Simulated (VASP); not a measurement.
# LaC2: cell size and functional

How much does the relaxed cell of LaC2 depend on the functional? The starting structure is a measured crystal structure from the Crystallography Open Database.

Calculated with VASP 6.6.1; Kohn-Sham DFT with plane waves and PAW; PBEsol, LDA, PBE, PBEsol + D3(BJ) and r2SCAN.

### Step 1. The starting structure

Symmetry: I4/mmm, No. 139, tetragonal system. Conventional cell: a = 3.934 Å, b = 3.934 Å, c = 6.572 Å, α = 90.00°, β = 90.00°, γ = 90.00°. Nearest to La lie 10 C at 2.65 to 2.85 Å. Nearest to C lie 1 C at 1.27 Å and 5 La at 2.65 to 2.85 Å. Farther neighbours are not listed.

As a file:

```cif
data_structure
_symmetry_space_group_name_H-M 'P 1'
_symmetry_Int_Tables_number 1
_cell_length_a 4.3053
_cell_length_b 4.3053
_cell_length_c 4.3053
_cell_angle_alpha 125.629
_cell_angle_beta 125.629
_cell_angle_gamma 80.499
_cell_volume 50.86
loop_
_atom_site_label
_atom_site_type_symbol
_atom_site_fract_x
_atom_site_fract_y
_atom_site_fract_z
_atom_site_occupancy
La1 La 0.00000 0.00000 0.00000 1
C2 C 0.59700 0.59700 0.00000 1
C3 C 0.40300 0.40300 0.00000 1
```

### Step 2. Relaxation with PBEsol

PBEsol restores the gradient expansion of exchange and is tuned for the cells of solids.

Contents of INCAR:

```
SYSTEM = LaC2
PREC = Accurate
ENCUT = 520
EDIFF = 1E-06
NELM = 100
ISMEAR = 1
SIGMA = 0.1
LREAL = .FALSE.
ALGO = Normal
GGA = PS
NBANDS = 15
LORBIT = 11
LWAVE = .FALSE.
LCHARG = .FALSE.
KPAR = 2
IBRION = 2
NSW = 50
ISIF = 3
EDIFFG = -0.01
```

Contents of POSCAR:

```
LaC2
1.0
   -1.9670000000      1.9670000000      3.2860000000
    1.9670000000     -1.9670000000      3.2860000000
    1.9670000000      1.9670000000     -3.2860000000
La C
1 2
Direct
    0.0000000000      0.0000000000      0.0000000000
    0.5970000000      0.5970000000      0.0000000000
    0.4030000000      0.4030000000      0.0000000000
```

Contents of KPOINTS:

```
Automatic mesh
0
Gamma
10 10 10
0 0 0
```

Potentials, in the order of the species: La and C (PBE family, release 64).

On the command line:

```sh
$ mpirun -np 2 vasp_std
```

What it wrote:

```text
[banner, memory and clock lines left out]
running    2 mpi-ranks, on    1 nodes
 distrk:  each k-point on    1 cores,    2 groups
 distr:  one band on    1 cores,    1 groups

 POSCAR found type information on POSCAR LaC
 POSCAR found :  2 types and       3 ions
|                                                                             |
|               ----> ADVICE to this user running VASP <----                  |
|                                                                             |
|     You enforced a specific xc type in the INCAR file but a different       |
|     [... a line on the potential file left out ...]
|     I HOPE YOU KNOW WHAT YOU ARE DOING!                                     |
|                                                                             |

 LDA part: xc-table for (Slater+PW92), standard interpolation
 POSCAR, INCAR and KPOINTS ok, starting setup
 FFT: planning ... GRIDC
 FFT: planning ... GRID_SOFT
 FFT: planning ... GRID
 WAVECAR not read
 entering main loop
       N       E                     dE             d eps       ncg     rms          rms(c)
DAV:   1     0.164101507574E+03    0.16410E+03   -0.71157E+03  3076   0.169E+03
DAV:   2    -0.208322026574E+01   -0.16618E+03   -0.15892E+03  4348   0.255E+02
DAV:   3    -0.264333447879E+02   -0.24350E+02   -0.23018E+02  5132   0.129E+02
DAV:   4    -0.275568408432E+02   -0.11235E+01   -0.11205E+01  4813   0.277E+01
DAV:   5    -0.276214056570E+02   -0.64565E-01   -0.64346E-01  4807   0.572E+00    0.825E+00
DAV:   6    -0.250646105101E+02    0.25568E+01   -0.99279E+00  4770   0.185E+01    0.382E+00
DAV:   7    -0.249991825071E+02    0.65428E-01   -0.11529E+00  4729   0.693E+00    0.204E+00
DAV:   8    -0.249866763726E+02    0.12506E-01   -0.23163E-01  5404   0.470E+00    0.474E-01
DAV:   9    -0.249818208918E+02    0.48555E-02   -0.37870E-02  5227   0.152E+00    0.163E-01
DAV:  10    -0.249821652576E+02   -0.34437E-03   -0.37625E-03  5024   0.595E-01    0.616E-02
DAV:  11    -0.249822964859E+02   -0.13123E-03   -0.36267E-04  4997   0.138E-01    0.398E-02
DAV:  12    -0.249823547249E+02   -0.58239E-04   -0.26756E-04  4887   0.127E-01    0.125E-02
DAV:  13    -0.249823613716E+02   -0.66467E-05   -0.42112E-05  5373   0.429E-02    0.666E-03
DAV:  14    -0.249823620052E+02   -0.63356E-06   -0.92443E-06  4538   0.229E-02
   1 F= -.24982362E+02 E0= -.24982032E+02  d E =-.249824E+02
[... from here on, the cycles between the ionic steps are left out ...]
   2 F= -.24582486E+02 E0= -.24582377E+02  d E =0.399876E+00
   3 F= -.25000309E+02 E0= -.24999988E+02  d E =-.179470E-01
   4 F= -.25000418E+02 E0= -.25000090E+02  d E =-.180562E-01
   5 F= -.25009796E+02 E0= -.25009542E+02  d E =-.937753E-02
   6 F= -.25011543E+02 E0= -.25011268E+02  d E =-.111250E-01
   7 F= -.25011655E+02 E0= -.25011362E+02  d E =-.111764E-03
   8 F= -.25011678E+02 E0= -.25011391E+02  d E =-.135180E-03
   9 F= -.25011711E+02 E0= -.25011424E+02  d E =-.323788E-04
 trial-energy change:   -0.000032  1 .order   -0.000030   -0.000201    0.000140
 step:   0.2167(harm=  0.2167)  dis= 0.00005  next Energy=   -25.011737 (dE=-0.590E-04)
 bond charge predicted
       N       E                     dE             d eps       ncg     rms          rms(c)
DAV:   1    -0.250118005316E+02   -0.89708E-04   -0.26768E-03  4590   0.959E-01    0.359E-02
DAV:   2    -0.250117517518E+02    0.48780E-04   -0.11856E-04  5016   0.113E-01    0.176E-02
DAV:   3    -0.250117381387E+02    0.13613E-04   -0.32914E-05  5201   0.610E-02    0.553E-03
DAV:   4    -0.250117375765E+02    0.56220E-06   -0.27265E-06  4179   0.146E-02
  10 F= -.25011738E+02 E0= -.25011451E+02  d E =-.592646E-04
 curvature:  -0.21 expect dE=-0.193E-05 dE for cont linesearch -0.279E-08
 trial: gam= 0.06053 g(F)=  0.380E-06 g(S)=  0.896E-05 ort =-0.374E-05 (trialstep = 0.338E+00)
 search vector abs. value=  0.127E-04
 reached required accuracy - stopping structural energy minimisation
```

Wall time 5.6 min (2 MPI ranks of AMD EPYC 7R43, shared host); peak memory 0.45 GiB; 9.9 min of CPU time.

Lines that name or quote the potential files are left out of all logs, and their timing lines are given in words.

From OUTCAR (step 2):

```text
ion  position               nearest neighbor table
   1  0.000  0.000  0.000-   2 2.65   3 2.65   2 2.85   3 2.85   2 2.85   2 2.85   2 2.85   3 2.85
                             3 2.85   3 2.85
   2  0.597  0.597  0.000-   3 1.27   1 2.65   1 2.85   1 2.85   1 2.85   1 2.85
   3  0.403  0.403  0.000-   2 1.27   1 2.65   1 2.85   1 2.85   1 2.85   1 2.85

  LATTYP: Found a body centered tetragonal cell.
 ALAT       =     3.9340000000
 C/A-ratio  =     1.6705643111

 Subroutine GETGRP returns: Found 16 space group operations
 (whereof 16 operations were pure point group operations)

The static configuration has the point symmetry D_4h.

 Found    102 irreducible k-points:

   k-points           NKPTS =    102   k-points in BZ     NKDIM =    102   number of bands    NBANDS=     15

   dimension x,y,z NGX =    32 NGY =   32 NGZ =   32
   dimension x,y,z NGXF=    64 NGYF=   64 NGZF=   64

   ENCUT  =  520.0 eV  38.22 Ry    6.18 a.u.   8.01  8.01  8.01*2*pi/ulx,y,z

   NELECT =      19.0000    total number of electrons

 k-points in reciprocal lattice and weights: Automatic mesh
   0.00000000  0.00000000  0.00000000       0.001
   0.10000000 -0.00000000  0.00000000       0.008
   0.20000000 -0.00000000  0.00000000       0.008
   0.30000000  0.00000000  0.00000000       0.008
   0.40000000  0.00000000  0.00000000       0.008
   0.50000000 -0.00000000  0.00000000       0.004
   0.10000000  0.10000000  0.00000000       0.008
   0.20000000  0.10000000  0.00000000       0.016
   0.30000000  0.10000000  0.00000000       0.016
[...]
-0.40000000 -0.40000000  0.40000000       0.002
   0.50000000  0.50000000  0.50000000       0.001

 average (electrostatic) potential at core
       1 -96.0848       2 -47.1883       3 -47.1883

 E-fermi :   7.4085

 k-point     1 :       0.0000    0.0000    0.0000
  band No.  band energies     occupation
    ...
      7       2.6224      2.00000
      8       4.3000      2.00000
      9       4.3000      2.00000
     10       7.3058      2.05542
     11       7.3058      2.05542
     12       7.9650     -0.00000
     13       9.5607      0.00000
     14      10.2570      0.00000
     15      10.3297      0.00000

 k-point     2 :       0.1000   -0.0000    0.0000
  band No.  band energies     occupation
    ...
      6       2.0515      2.00000
      7       3.1472      2.00000
      8       4.1175      2.00000
      9       4.1192      2.00000
     10       7.3434      1.88367
     11       7.4471      0.39741
     12       8.1241     -0.00000
     13       9.6947      0.00000
     14      10.2592      0.00000
     15      10.2741      0.00000

 k-point     3 :       0.2000   -0.0000    0.0000
  band No.  band energies     occupation
    ...
      5      -6.5042      2.00000
      6       1.5681      2.00000
      7       3.3558      2.00000
      8       3.7026      2.00000
      9       4.0561      2.00000
     10       7.5093     -0.05179
     11       7.8357     -0.00000
     12       8.5790     -0.00000
     13       9.9457      0.00000
     14      10.2265      0.00000
    ...

  Total       -0.0130369     -0.0130369     -0.0147440      0.0000000      0.0000000      0.0000000
  in kB       -0.4227807     -0.4227807     -0.4781408      0.0000000      0.0000000      0.0000000
  external PRESSURE =      -0.4412340 kB  Pullay stress =       0.0000000 kB

  energy-cutoff  :      520.00
  volume of cell :       49.40
      direct lattice vectors                 reciprocal lattice vectors
    -1.944416217  1.944416217  3.266869945     0.000000000  0.257146590  0.153051700
     1.944416217 -1.944416217  3.266869945     0.257146590  0.000000000  0.153051700
     1.944416217  1.944416217 -3.266869945     0.257146590  0.257146590  0.000000000

 POSITION                                       TOTAL-FORCE (eV/Angst)
 -----------------------------------------------------------------------------------
      0.00000      0.00000     -0.00000         0.000000      0.000000     -0.000000
      0.00000      0.00000      3.91536         0.000000      0.000000     -0.001985
      0.00000      0.00000      2.61838        -0.000000     -0.000000      0.001985
 -----------------------------------------------------------------------------------
    total drift:                                0.000000     -0.000000     -0.000000

  FREE ENERGIE OF THE ION-ELECTRON SYSTEM (eV)
  ---------------------------------------------------
  free  energy   TOTEN  =       -25.0117375765 eV

  energy  without entropy=      -25.0108773653  energy(sigma->0) =      -25.01145084

 reached required accuracy - stopping structural energy minimisation

 total charge
# of ion       s       p       d       f       tot
--------------------------------------------------
    1        2.026   5.670   0.670   0.165   8.531
    2        0.916   1.566   0.000   0.000   2.483
    3        0.916   1.566   0.000   0.000   2.483
--------------------------------------------------
tot          3.859   8.803   0.670   0.165  13.496

[... 3 further parts left out ...]
```

CONTCAR:

```
LaC2
   1.00000000000000
    -1.9444162169765724    1.9444162169765724    3.2668699450848520
     1.9444162169765724   -1.9444162169765724    3.2668699450848520
     1.9444162169765724    1.9444162169765724   -3.2668699450848520
  La              C
     1     2
Direct
     0.0000000000000000    0.0000000000000000    0.0000000000000000
     0.5992531457070965    0.5992531457070965    0.0000000000000000
     0.4007468542929035    0.4007468542929035    0.0000000000000000
```

Logs of long relaxations may skip ionic steps without a mark.

This run has no spin polarisation. Its electron count is odd, so without a moment it is a metal by construction. The PAW data sets were made with PBE, which is usual practice but a small mismatch for other functionals. The run keeps the 16 symmetry operations of its start, so it cannot find a distortion of lower symmetry.

With PBEsol the relaxed cell holds 16.468 Å³ an atom, -2.85 % against the measured cell, with a = 3.889 Å and c = 6.534 Å. Pressures at 0.985 and 1.015 times this volume, from two more relaxations that aren't shown, give a bulk modulus of 98.5 GPa.

### Step 3. Relaxation with LDA

LDA, the lowest rung, knows the local density alone. This run starts from the cell of an earlier relaxation, which isn't shown; the restart sets up the plane waves anew.

Edit INCAR of step 2 so:

```diff
@@ -9,3 +9,3 @@
 ALGO = Normal
-GGA = PS
+GGA = CA
 NBANDS = 15
```

Contents of POSCAR:

```
LaC2
1.0
   -1.9294155827      1.9294155827      3.2496942929
    1.9294155827     -1.9294155827      3.2496942929
    1.9294155827      1.9294155827     -3.2496942929
La C
1 2
Direct
    0.0000000000      0.0000000000      0.0000000000
    0.5989728794      0.5989728794      0.0000000000
    0.4010271206      0.4010271206      0.0000000000
```

KPOINTS is that of step 2.

PAW data sets: La and C (LDA family, release 64).

On the command line:

```sh
$ mpirun -np 2 vasp_std
```

What it wrote:

```text
[banner, memory and clock lines left out]
running    2 mpi-ranks, on    1 nodes
[...]
LDA part: xc-table for (Slater(with rela. corr.)+CA(PZ))
 , standard interpolation
 POSCAR, INCAR and KPOINTS ok, starting setup
[...]
entering main loop
       N       E                     dE             d eps       ncg     rms          rms(c)
DAV:   1     0.153042895184E+03    0.15304E+03   -0.71901E+03  3108   0.173E+03
DAV:   2    -0.438148421278E+01   -0.15742E+03   -0.15119E+03  4302   0.257E+02
DAV:   3    -0.278103682126E+02   -0.23429E+02   -0.22135E+02  5153   0.122E+02
DAV:   4    -0.288877067961E+02   -0.10773E+01   -0.10733E+01  4608   0.264E+01
[...]
DAV:  11    -0.261321637438E+02   -0.10163E-04   -0.12060E-04  4644   0.783E-02    0.230E-02
DAV:  12    -0.261321664231E+02   -0.26793E-05   -0.28818E-05  5597   0.549E-02    0.474E-03
DAV:  13    -0.261321661777E+02    0.24541E-06   -0.21102E-06  3614   0.152E-02
   1 F= -.26132166E+02 E0= -.26131857E+02  d E =-.261322E+02
[...]
reached required accuracy - stopping structural energy minimisation
```

Elapsed: 46 s, on 2 MPI ranks; peak memory 0.37 GiB.

From OUTCAR (step 3):

```text
  Total       -0.0106959     -0.0106959     -0.0127713      0.0000000      0.0000000      0.0000000
  in kB       -0.3541378     -0.3541378     -0.4228546      0.0000000      0.0000000      0.0000000
  external PRESSURE =      -0.3770434 kB  Pullay stress =       0.0000000 kB

 POSITION                                       TOTAL-FORCE (eV/Angst)
 -----------------------------------------------------------------------------------
      0.00000      0.00000      0.00000        -0.000000     -0.000000     -0.000000
      0.00000      0.00000      3.89296        -0.000000     -0.000000      0.001294
      0.00000      0.00000      2.60643         0.000000      0.000000     -0.001294
 -----------------------------------------------------------------------------------
    total drift:                                0.000000      0.000000     -0.000000

  FREE ENERGIE OF THE ION-ELECTRON SYSTEM (eV)
  ---------------------------------------------------
  free  energy   TOTEN  =       -26.1321661777 eV

  energy  without entropy=      -26.1312391540  energy(sigma->0) =      -26.13185717

[... 2 parts as in an earlier step ...]

[... 2 further parts left out ...]
[key lines of the parts left out:]
E-fermi :   7.5108
```

With LDA the relaxed cell holds 16.130 Å³ an atom, -4.85 % against the measured cell, with a = 3.859 Å and c = 6.499 Å. That is -2.05 % from PBEsol. Pressures at 0.985 and 1.015 times this volume, from two more relaxations that aren't shown, give a bulk modulus of 105.2 GPa.

### Step 4. Relaxation with PBE

PBE, the usual starting point, adds the gradient of the density.

Edit INCAR of step 3 so:

```diff
@@ -9,3 +9,3 @@
 ALGO = Normal
-GGA = CA
+GGA = PE
 NBANDS = 15
```

Contents of POSCAR:

```
LaC2
1.0
   -1.9670000000      1.9670000000      3.2860000000
    1.9670000000     -1.9670000000      3.2860000000
    1.9670000000      1.9670000000     -3.2860000000
La C
1 2
Direct
    0.0000000000      0.0000000000      0.0000000000
    0.5970000000      0.5970000000      0.0000000000
    0.4030000000      0.4030000000      0.0000000000
```

KPOINTS is that of step 3.

PAW data sets: La and C (PBE family, release 64).

On the command line:

```sh
$ mpirun -np 2 vasp_std
```

What it wrote:

```text
[banner, memory and clock lines left out]
running    2 mpi-ranks, on    1 nodes
[...]
LDA part: xc-table for (Slater+PW92), standard interpolation
 POSCAR, INCAR and KPOINTS ok, starting setup
[...]
entering main loop
       N       E                     dE             d eps       ncg     rms          rms(c)
DAV:   1     0.166438573548E+03    0.16644E+03   -0.71375E+03  3076   0.169E+03
DAV:   2    -0.109418280736E+01   -0.16753E+03   -0.16012E+03  4368   0.255E+02
DAV:   3    -0.254866951684E+02   -0.24393E+02   -0.23007E+02  5148   0.129E+02
DAV:   4    -0.265912241160E+02   -0.11045E+01   -0.11012E+01  4824   0.274E+01
[...]
DAV:  11    -0.238099468601E+02   -0.59202E-04   -0.20450E-04  4823   0.116E-01    0.295E-02
DAV:  12    -0.238099595783E+02   -0.12718E-04   -0.62786E-05  5366   0.830E-02    0.595E-03
DAV:  13    -0.238099597614E+02   -0.18313E-06   -0.77152E-06  4898   0.281E-02
   1 F= -.23809960E+02 E0= -.23809586E+02  d E =-.238100E+02
[... from here on, the cycles between the ionic steps are left out ...]
   2 F= -.23317161E+02 E0= -.23317070E+02  d E =0.492798E+00
   3 F= -.23825044E+02 E0= -.23824807E+02  d E =-.150845E-01
   4 F= -.23825385E+02 E0= -.23825131E+02  d E =-.154256E-01
   5 F= -.23825396E+02 E0= -.23825138E+02  d E =-.154362E-01
   6 F= -.23826217E+02 E0= -.23825987E+02  d E =-.820827E-03
   7 F= -.23826240E+02 E0= -.23826012E+02  d E =-.844539E-03
[...]
reached required accuracy - stopping structural energy minimisation
```

It took 3.5 min on 2 MPI ranks; peak memory 0.46 GiB; 6.9 min of CPU time.

From OUTCAR (step 4):

```text
  Total        0.0169359      0.0169359      0.0220822      0.0000000      0.0000000      0.0000000
  in kB        0.5299615      0.5299615      0.6910020      0.0000000      0.0000000      0.0000000
  external PRESSURE =       0.5836417 kB  Pullay stress =       0.0000000 kB

 POSITION                                       TOTAL-FORCE (eV/Angst)
 -----------------------------------------------------------------------------------
      0.00000     -0.00000      0.00000         0.000000      0.000000      0.000000
      0.00000      0.00000      3.93548         0.000000      0.000000      0.003757
      0.00000      0.00000      2.63824        -0.000000     -0.000000     -0.003757
 -----------------------------------------------------------------------------------
    total drift:                               -0.000000      0.000000      0.000000

  FREE ENERGIE OF THE ION-ELECTRON SYSTEM (eV)
  ---------------------------------------------------
  free  energy   TOTEN  =       -23.8262404680 eV

  energy  without entropy=      -23.8255565045  energy(sigma->0) =      -23.82601248

[... 2 parts as in an earlier step ...]

[... 2 further parts left out ...]
[key lines of the parts left out:]
E-fermi :   7.2992
```

With PBE the relaxed cell holds 17.067 Å³ an atom, +0.68 % against the measured cell, with a = 3.947 Å and c = 6.574 Å. That is +3.63 % from PBEsol. Pressures at 0.985 and 1.015 times this volume, from two more relaxations that aren't shown, give a bulk modulus of 88.9 GPa.

[end of part 1 of 2]

[Lines on the potential files, build, host, timing and source positions are cut from VASP's logs without a mark.]

[Logs are printed without paths, hosts, clocks, repeated set-up lines and the standing remarks that a program may print on its own settings, such as how far it seeks lower states.]

[Hosts, paths, dates, database ids (printed as entryN), source tags and the programs' standing remarks are cut or masked in the printed files.]
